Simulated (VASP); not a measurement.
# Hf2Ga (I4/mcm) in VASP: further runs

Runs on Hf2Ga. Level: PBEsol. Tasks: single point.

Program: VASP 6.6.1. These are calculated values, not measurements. Logs are shortened: lines on timing, memory, paths and dates and some standing lists are left out, and cuts for length are marked.

**1. The cell of the first run**

It takes space group I4/mcm (No. 140, tetragonal). Conventional cell: a = 6.468 Å, b = 6.468 Å, c = 5.152 Å, α = 90.00°, β = 90.00°, γ = 90.00°. Within 3.6 Å of Hf (site symmetry m2m) lie 4 Ga at 2.77 Å and 11 Hf at 2.81 to 3.47 Å. Within 3.4 Å of Ga (site symmetry 422) lie 2 Ga at 2.58 Å and 8 Hf at 2.77 Å.

**2. Single point, PBEsol (17.96 Å³/atom)**

Input file INCAR:

```
PREC     = Accurate       # precision mode
ENCUT    = 520            # plane-wave cutoff, eV
EDIFF    = 1E-6           # SCF threshold, eV
ISMEAR   = 0              # smearing method
SIGMA    = 0.1            # smearing width, eV
LREAL    = F              # projectors in reciprocal space
LASPH    = T              # aspherical terms in the spheres
NELM     = 60             # most SCF steps
ALGO     = Fast           # electronic algorithm
ISIF     = 2              # what is computed and relaxed
LWAVE    = F              # write WAVECAR
LCHARG   = F              # write CHGCAR
GGA      = PS             # functional
NBANDS   = 42             # bands
```

Input file KPOINTS:

```
regular mesh
0
Gamma
  8 8 8
```

Input file POSCAR:

```
Hf2Ga
1.0
   -3.2341109274      3.2341109274      2.5762424657
    3.2341109274     -3.2341109274      2.5762424657
    3.2341109274      3.2341109274     -2.5762424657
Hf Ga
4 2
Direct
    0.1535895956      0.6535895956      0.8071791911
    0.6535895956      0.8464104044      0.5000000000
    0.8464104044      0.3464104044      0.1928208089
    0.3464104044      0.1535895956      0.5000000000
    0.7500000000      0.7500000000      0.0000000000
    0.2500000000      0.2500000000      0.0000000000
```

Potentials or basis: VASP PAW PBE potentials, release 64 (Hf_pv, Ga_d).

Started as:

```bash
> cat potpaw_PBE.64/Hf_pv/POTCAR potpaw_PBE.64/Ga_d/POTCAR > POTCAR
> mpirun -np 1 vasp_std > vasp.out
```

OUTCAR:

```text
PREC = Accurate
   ENCUT = 520
   EDIFF = 1E-6
   ISMEAR = 0
   LREAL = F
   LASPH = T
   NELM = 60
   ISIF = 2
   GGA = PS

 ion  position               nearest neighbor table
   1  0.154  0.654  0.807-   5 2.77   6 2.77   5 2.77   6 2.77   3 2.81   3 3.12   3 3.12   4 3.25
                             2 3.25   2 3.25   4 3.25   4 3.47   2 3.47   2 3.47   4 3.47
   2  0.654  0.846  0.500-   6 2.77   5 2.77   5 2.77   6 2.77   4 2.81   4 3.12   4 3.12   3 3.25
                             1 3.25   1 3.25   3 3.25   1 3.47   3 3.47   1 3.47   3 3.47
   3  0.846  0.346  0.193-   5 2.77   6 2.77   5 2.77   6 2.77   1 2.81   1 3.12   1 3.12   2 3.25
                             4 3.25   4 3.25   2 3.25   4 3.47   2 3.47   4 3.47   2 3.47
   4  0.346  0.154  0.500-   5 2.77   6 2.77   6 2.77   5 2.77   2 2.81   2 3.12   2 3.12   3 3.25
                             1 3.25   1 3.25   3 3.25   1 3.47   3 3.47   3 3.47   1 3.47
   5  0.750  0.750  0.000-   6 2.58   6 2.58   4 2.77   2 2.77   4 2.77   2 2.77   1 2.77   3 2.77
                             3 2.77   1 2.77
   6  0.250  0.250  0.000-   5 2.58   5 2.58   2 2.77   4 2.77   2 2.77   4 2.77   3 2.77   1 2.77
                             1 2.77   3 2.77

  LATTYP: Found a body centered tetragonal cell.
 ALAT       =     6.4682218548
 C/A-ratio  =     0.7965844473

  Lattice vectors:

 A1 = (  -3.2341109274,   3.2341109274,   2.5762424657)
 A2 = (   3.2341109274,  -3.2341109274,   2.5762424657)
 A3 = (   3.2341109274,   3.2341109274,  -2.5762424657)

Analysis of symmetry for initial positions (statically):
=====================================================================
 Subroutine PRICEL returns:
 Original cell was already a primitive cell.

 Routine SETGRP: Setting up the symmetry group for a
 body centered tetragonal supercell.

 Subroutine GETGRP returns: Found 16 space group operations
 (whereof  8 operations were pure point group operations)
 out of a pool of 16 trial point group operations.

The static configuration has the point symmetry C_4h.
 The point group associated with its full space group is D_4h.

Analysis of symmetry for dynamics (positions and initial velocities):
=====================================================================
 Subroutine PRICEL returns:
 Original cell was already a primitive cell.

 Routine SETGRP: Setting up the symmetry group for a
 body centered tetragonal supercell.

 Subroutine GETGRP returns: Found 16 space group operations
 (whereof  8 operations were pure point group operations)
 out of a pool of 16 trial point group operations.

The dynamic configuration has the point symmetry C_4h.
 The point group associated with its full space group is D_4h.

[... 113 lines left out ...]
   ISYM   =      2    0-nonsym 1-usesym 2-fastsym
   POTIM  = 0.5000    time-step for ionic-motion
   TEBEG  =    0.0;   TEEND  =   0.0 temperature during run
   PSTRESS=    0.0 pullay stress
   NELECT =      66.0000    total number of electrons
   NUPDOWN=      -1.0000    fix difference up-down
   EMIN   =  10.00;   EMAX   =-10.00  energy-range for DOS
   EFERMI =   0.00;   METHOD = LEGACY
   ISMEAR =     0;   SIGMA  =   0.10  broadening in eV -4-tet -1-fermi 0-gaus
   EFERMI_NEDOS =   21; number of points for ismear=-14 and -15
   IALGO  =     68    algorithm
   IMIX   =      4    mixing-type and parameters
     AMIX     =   0.40;   BMIX     =  1.00
     AMIX_MAG =   1.60;   BMIX_MAG =  1.00
  volume/ion in A,a.u.               =      17.96       121.23
  Fermi-wavevector in a.u.,A,eV,Ry     =   1.390179  2.627057 26.294576  1.932597
  Thomas-Fermi vector in A             =   2.514139
   LORBIT       =      0    0 simple, 1 ext, 2 COOP (PROOUT), +10 PAW based schemes
   GGA     = PS    functional components
   LHFCALC =     F    Hartree Fock is set to
   AEXX    =    0.0000 exact exchange contribution
   IVDW    =     0    specifies the selected vdW correction
   LEPSILON=     F    determine dielectric tensor
   LRPA    =     F    only Hartree local field effects (RPA)
 non-spin polarized calculation
 RMM-DIIS sequential band-by-band and
 Gauss-broadening in eV      SIGMA  =   0.10
  energy-cutoff  :      520.00
  volume of cell :      107.78
 maximum number of plane-waves:      2922
   NGX = 19   NGY = 19   NGZ = 19

 number of electron      66.0000003 magnetization

 Free energy of the ion-electron system (eV)
  ---------------------------------------------------
  ext. energy  EPLUGINS =         0.00000000
  ---------------------------------------------------
  free energy    TOTEN  =       -51.18477361 eV

  energy without entropy =      -51.16134903  energy(sigma->0) =      -51.17306132

 E-fermi :   5.4725     XC(G=0): -12.1388

 val. band max:        5.4652082897   @ k =   0.5000   0.5000   0.0000
 cond. band min:       5.4788616551   @ k =  -0.3750  -0.3750   0.1250
 fundamental gap:      0.0136533655
 Fermi energy:         5.4725102833

 k-point     1 :       0.0000    0.0000    0.0000
  band No.  band energies     occupation
      1     -24.6510      2.00000
      2     -24.6465      2.00000
      3     -24.4088      2.00000
      4     -24.4088      2.00000
      5     -24.3498      2.00000
      6     -24.3498      2.00000
[... 1069 lines left out ...]
     41       9.9527      0.00000
     42      10.1674      0.00000

 [... further k-points ...]

------------------------ aborting loop because EDIFF is reached ----------------------------------------

  FORCE on cell =-STRESS in cart. coord.  units (eV):
  Direction    XX          YY          ZZ          XY          YZ          ZX
  --------------------------------------------------------------------------------------
  -------------------------------------------------------------------------------------
  Total        5.6889090      5.6889090      5.7941611      0.0000000      0.0000000      0.0000000
  in kB       84.5635140     84.5635140     86.1280466      0.0000000      0.0000000      0.0000000
  external PRESSURE =      85.0850248 kB  Pullay stress =       0.0000000 kB

 VOLUME and BASIS-vectors are now :
 -----------------------------------------------------------------------------
  energy-cutoff  :      520.00
  volume of cell :      107.78
      direct lattice vectors                 reciprocal lattice vectors
    -3.234110927  3.234110927  2.576242466     0.000000000  0.154601995  0.194081111
     3.234110927 -3.234110927  2.576242466     0.154601995  0.000000000  0.194081111
     3.234110927  3.234110927 -2.576242466     0.154601995  0.154601995  0.000000000

 POSITION                                       TOTAL-FORCE (eV/Angst)
 -----------------------------------------------------------------------------------
      4.22756      0.99345      0.00000        -0.007405     -0.007405      0.000000
      2.24066      0.99345      2.57624         0.007405     -0.007405      0.000000
     -0.99345      2.24066      2.57624         0.007405      0.007405     -0.000000
      0.99345      2.24066      0.00000        -0.007405      0.007405     -0.000000
      0.00000      0.00000      3.86436        -0.000000      0.000000      0.000000
      0.00000      0.00000      1.28812         0.000000     -0.000000      0.000000
 -----------------------------------------------------------------------------------
    total drift:                               -0.000000     -0.000000      0.000000

  FREE ENERGIE OF THE ION-ELECTRON SYSTEM (eV)
  ---------------------------------------------------
  free  energy   TOTEN  =       -51.1847736104 eV

  energy  without entropy=      -51.1613490268  energy(sigma->0) =      -51.17306132
```

Wall time 12 min (1 thread of Oxide Virtual Turin-like, shared host); peak memory 0.35 GiB.

Results:

* Free energy: -51.1848 eV
* Pressure: 8.5 GPa
* Largest force: 0.010 eV/Å
* Band gap on the k mesh: zero (bands 33 and 34 overlap by 0.96 eV)

Forces on the atoms (eV/Å):
```
Hf  -0.007 -0.007  0.000
Hf   0.007 -0.007  0.000
Hf   0.007  0.007  0.000
Hf  -0.007  0.007  0.000
Ga   0.000  0.000  0.000
Ga   0.000  0.000  0.000
```

Levels at points of the mesh, in eV from the Fermi level:
```tsv
k point	band 31	band 32	band 33	band 34	band 35	band 36
(0.00, 0.00, 0.00)	-0.94	-0.53	-0.53	-0.51	2.04	2.42
(0.50, 0.00, 0.00)	-0.37	-0.37	0.37	0.37	0.70	0.70
(0.50, 0.50, 0.00)	-1.05	-0.85	-0.01	0.22	1.84	2.00
(0.50, 0.50, 0.50)	-0.40	-0.35	0.22	0.76	1.06	1.06
```

Caveat: the cell stands under pressure; the PAW data sets were made with another functional, which shifts forces and pressure a little; spin-orbit coupling is left out, which moves the levels of the heavy elements.

**3. Single point, PBEsol (18.54 Å³/atom)**

This run uses another cell than the first one, of 18.54 Å³/atom.

Input file INCAR:

```
SYSTEM = Hf2Ga
PREC = Accurate
ENCUT = 520
EDIFF = 1E-6
ISMEAR = 0
SIGMA = 0.1
LREAL = .False.
LASPH = .True.
NELM = 100
ALGO = Fast
ISIF = 2
LWAVE = .False.
LCHARG = .True.
GGA = PS
LELF = .True.
LVHAR = .True.
NBANDS = 42
```

Input file KPOINTS:

```
regular mesh
0
Gamma
  8 8 8
  0 0 0
```

Input file POSCAR:

```
Hf2Ga
1.0
   -3.2706103160      3.2706103160      2.5994581770
    3.2706103160     -3.2706103160      2.5994581770
    3.2706103160      3.2706103160     -2.5994581770
Hf Ga
4 2
Direct
    0.1538637415      0.6538637415      0.8077274831
    0.6538637415      0.8461362585      0.5000000000
    0.8461362585      0.3461362585      0.1922725169
    0.3461362585      0.1538637415      0.5000000000
    0.7500000000      0.7500000000      0.0000000000
    0.2500000000      0.2500000000      0.0000000000
```

Potentials or basis: VASP PAW PBE potentials, release 64 (Hf_pv, Ga_d).

Started as:

```bash
> cat potpaw_PBE.64/Hf_pv/POTCAR potpaw_PBE.64/Ga_d/POTCAR > POTCAR
> mpirun -np 1 vasp_std > vasp.out
```

Wall time 12 min (1 thread of Oxide Virtual Turin-like, shared host); peak memory 0.36 GiB.

It converged, with:

- Free energy: -51.3156 eV
- Pressure: 3.8 GPa
- Largest force: 0.008 eV/Å
- Band gap on the k mesh: zero (bands 33 and 34 overlap by 0.99 eV)

Forces on the atoms (eV/Å):
```
Hf  -0.006 -0.006  0.000
Hf   0.006 -0.006  0.000
Hf   0.006  0.006  0.000
Hf  -0.006  0.006  0.000
Ga   0.000  0.000  0.000
Ga   0.000  0.000  0.000
```

Stress tensor (GPa, compression positive):
```
3.72 0.00 0.00
0.00 3.72 0.00
0.00 0.00 3.88
```

Levels at points of the mesh, in eV from the Fermi level:
```tsv
k point	band 29	band 30	band 31	band 32	band 33	band 34	band 35	band 36	band 37	band 38
(0.00, 0.00, 0.00)	-0.98	-0.98	-0.90	-0.53	-0.53	-0.52	1.96	2.37	2.63	2.77
(0.50, 0.00, 0.00)	-0.37	-0.37	-0.34	-0.34	0.37	0.37	0.65	0.65	2.65	2.65
(0.50, 0.50, 0.00)	-1.19	-1.11	-1.06	-0.79	-0.05	0.16	1.81	1.93	2.21	3.12
(0.50, 0.50, 0.50)	-1.04	-1.04	-0.39	-0.34	0.22	0.75	1.04	1.04	2.09	2.24
```

Caveat: the cell stands under pressure; the PAW data sets were made with another functional, which shifts forces and pressure a little; spin-orbit coupling is left out, which moves the levels of the heavy elements.
